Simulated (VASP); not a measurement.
# CoC23 (a cell with a defect) in VASP: further runs, part 2 of 2

VASP 6.6.1. The steps go on from the part before.

**5. Relaxation of the atoms, PBEsol+U, collinear spin, ferromagnetic start (atoms moved at random, drawn with an rms of 0.05 Å)**

INCAR reads:

```
PREC = Accurate ; ENCUT = 450
EDIFF = 1E-5 ; ISMEAR = 0
SIGMA = 0.03 ; LREAL = Auto
LASPH = T ; NELM = 120
ALGO = Normal ; ISIF = 2
LWAVE = F ; LCHARG = F
ISPIN = 2 ; MAGMOM = 3 0 0 0 0 0 0 0 0 0 0 0 0 0 0 0 0 0 0 0 0 0 0 0
LORBIT = 11 ; NUPDOWN = 3
LMAXMIX = 4 ; LDAU = T
LDAUTYPE = 2 ; LDAUL = 2 -1
LDAUU = 4 0 ; LDAUJ = 0 0
LDAUPRINT = 1 ; GGA = PS
IBRION = 2 ; NSW = 60
EDIFFG = -0.03 ; ISYM = 0
KPAR = 4
```

KPOINTS reads:

```
Automatic mesh
0
Gamma
  3 4 4
```

POSCAR reads:

```
CoC23
1.0
    0.0000000000      5.3503200000      5.3503200000
    3.5668800000      0.0000000000      3.5668800000
    3.5668800000      3.5668800000      0.0000000000
Co C
1 23
Direct
   -0.0017600000      0.0111080000     -0.0074660000
   -0.0025850000      0.0016260000      0.5098920000
    0.0005410000      0.4876590000     -0.0059410000
   -0.0002570000      0.5013190000      0.5018890000
    0.3339000000      0.0052090000      0.0009910000
    0.3355680000     -0.0070530000      0.4932780000
    0.3341620000      0.4996830000     -0.0034840000
    0.3313730000      0.5103960000      0.4859770000
    0.6615030000      0.0002540000      0.0008470000
    0.6765430000     -0.0188430000      0.4880910000
    0.6600180000      0.5038060000     -0.0042940000
    0.6725730000      0.4970630000      0.4812160000
    0.0943230000      0.1131940000      0.1331490000
    0.0925650000      0.1209910000      0.6212720000
    0.0860180000      0.6252870000      0.1143960000
    0.0857540000      0.6260620000      0.6239350000
    0.4224570000      0.1258670000      0.1173250000
    0.4106110000      0.1220220000      0.6264610000
    0.4176940000      0.6325880000      0.1220560000
    0.4097510000      0.6384380000      0.6245000000
    0.7494680000      0.1164670000      0.1309950000
    0.7472340000      0.1314220000      0.6167880000
    0.7468050000      0.6172310000      0.1288780000
    0.7514580000      0.6258290000      0.6203670000
```

The run is started by

```
cat potpaw_PBE.64/Co/POTCAR potpaw_PBE.64/C/POTCAR > POTCAR
mpirun -np 4 vasp_std > vasp.out
```

Wall time 45 min (4 MPI ranks of Intel Xeon Platinum 8488C (Sapphire Rapids), shared host); peak memory 0.47 GiB.

The run converged. Its results:

| Property | Result |
| --- | --- |
| Free energy | -217.8911 eV |
| Energy gained by relaxing | 204.1 meV/atom |
| Ionic steps | 20 |
| Largest force after relaxing | 0.029 eV/Å |
| Net moment | 3.00 μB per cell |
| Site moments | Co +2.00; C +0.00, +0.02, +0.01, -0.00, +0.07, +0.09, +0.04, +0.17 μB |
| Valence electrons inside the program's atomic spheres | Co 9.49; C 2.59, 2.58, 2.63, 2.62, 2.66, 2.64, 2.65, 2.57, 2.69, 2.56, 2.55 |

Forces in eV/Å, atoms in the order of the input:
```
Co   0.001 -0.002 -0.005
C    0.006 -0.016  0.005
C    0.005  0.002 -0.005
C   -0.002 -0.004  0.004
C   -0.021  0.011  0.016
C   -0.001  0.013  0.011
C   -0.003  0.026  0.014
C    0.000  0.000  0.004
C   -0.004  0.001  0.021
C    0.015  0.002  0.008
C    0.005  0.002  0.005
C   -0.001 -0.002 -0.001
C   -0.002 -0.002  0.001
C    0.004  0.008 -0.004
C    0.008 -0.013 -0.019
C    0.002  0.001 -0.001
C    0.005  0.014 -0.007
C   -0.016 -0.011 -0.005
C    0.007 -0.020 -0.001
C    0.010 -0.003 -0.011
C   -0.015  0.006 -0.009
C    0.000 -0.004 -0.013
C   -0.003  0.004  0.003
C    0.002 -0.012 -0.014
```

The path:
| step | energy change (eV) | largest force (eV/Å) | pressure (GPa) |
| --- | --- | --- | --- |
| 1 | 0.0000 | 13.2726 | 32.73 |
| 2 | 6.6146 | 10.9209 | 35.05 |
| 3 | -4.5010 | 1.8802 | 23.11 |
| 4 | -4.4587 | 2.7193 | 24.00 |
| 5 | -4.7670 | 1.0002 | 22.98 |
| 6 | -4.8429 | 0.5650 | 22.97 |
| 7 | -4.8470 | 0.4380 | 22.88 |
| 8 | -4.8735 | 0.4412 | 22.76 |
| 9 | -4.8744 | 0.3269 | 22.72 |
| 10 | -4.8882 | 0.2326 | 22.75 |
| 11 | -4.8882 | 0.2514 | 22.76 |
| 12 | -4.8945 | 0.1415 | 22.76 |
| 13 | -4.8945 | 0.1296 | 22.80 |
| 14 | -4.8967 | 0.0911 | 22.77 |
| 15 | -4.8968 | 0.0837 | 22.80 |
| 16 | -4.8976 | 0.0534 | 22.80 |
| 17 | -4.8976 | 0.0523 | 22.74 |
| 18 | -4.8981 | 0.0325 | 22.70 |
| 19 | -4.8982 | 0.0393 | 22.84 |
| 20 | -4.8983 | 0.0294 | 22.72 |

Final structure:
```xyz
24
Lattice="0.0000 5.3503 5.3503 3.5669 0.0000 3.5669 3.5669 3.5669 0.0000" Properties=species:S:1:pos:R:3 pbc="T T T"
Co    0.0109    5.3057    5.2964
C     5.3310    1.7786    3.5771
C     5.3308    3.5607    1.7868
C     3.5442    1.7852    1.7916
C     3.5725    5.3444    1.7888
C     5.3038    3.5637    5.3783
C     5.2992    5.3722    3.5695
C     3.5571    3.5585    3.5691
C     7.1116    7.1199    7.1335
C     1.8031    5.3302    3.5458
C     5.3753    7.0928    5.3421
C     3.5492    5.3458    5.3588
C     0.9611    0.9841    0.9958
C     2.5414    2.6026    1.0092
C     2.5309    1.0098    2.6021
C     4.4395    2.6735    2.6840
C     0.8245    2.6929    2.7008
C     2.6868    4.4521    2.6574
C     2.6876    2.6443    4.4620
C     4.4331    4.4560    4.4649
C     1.0464    4.2992    4.3195
C     2.6612    6.2359    4.4708
C     2.6634    4.4555    6.2483
C     4.4481    6.2284    6.2429
```

Eigenvalues of the final occupation matrices:
```csv
site,spin,trace,eigenvalues
site 1 d,1,4.80,0.92 0.94 0.96 0.97 1.00
site 1 d,2,3.08,0.08 0.64 0.70 0.72 0.95
```

Caveat: the k mesh is coarse (spacing up to 0.38 Å⁻¹), so the values aren't converged; the cutoff is under 1.25 times the usual one of these potentials, so pressure, stress and relaxed cells hold a basis-set (Pulay) error; the electronic state changed during the relaxation; the PAW data sets were made with another functional, which shifts forces and pressure a little; the total moment is fixed, so each spin has its own Fermi level; the U is typed as a test and isn't derived for this compound.

**6. Overview**

| task | U | fixed moment (μB) | cell | k mesh | mesh quality | moment (μB) | largest force (eV/Å) |
| --- | --- | --- | --- | --- | --- | --- | --- |
| single point | Co d U = 6 eV | 1 | as given | 3 × 4 × 4 | coarse | 1.00 | 0.21 |
| single point | Co d U = 4 eV | 1 | as given | 3 × 5 × 5 | not flagged | 1.00 | 0.15 |
| single point | Co d U = 4 eV | 5 | as given | 3 × 4 × 4 | coarse | 5.00 | 2.47 |
| relaxation of the atoms | Co d U = 4 eV | 3 | atoms relaxed from: atoms moved at random, drawn with an rms of 0.05 Å | 3 × 4 × 4 | coarse | 3.00 | 0.03 |

Alike in all rows: level PBEsol+U; potentials or basis VASP PAW PBE potentials, release 64 (Co, C); spin collinear, ferromagnetic start; cutoff (eV) 450; smearing gaussian 0.03 eV.

Caveats: some runs use coarse meshes; the cutoff is under 1.25 times the usual one of these potentials, so pressure, stress and relaxed cells hold a basis-set (Pulay) error; the PAW data sets were made with another functional, which shifts forces and pressure a little; the total moment is fixed, so each spin has its own Fermi level; the U is typed as a test and isn't derived for this compound; the pressure on the cell as given is tens of GPa (some runs); the electronic state changed during the relaxation (some runs).

Absolute energies hang on the potentials; compare differences alone.
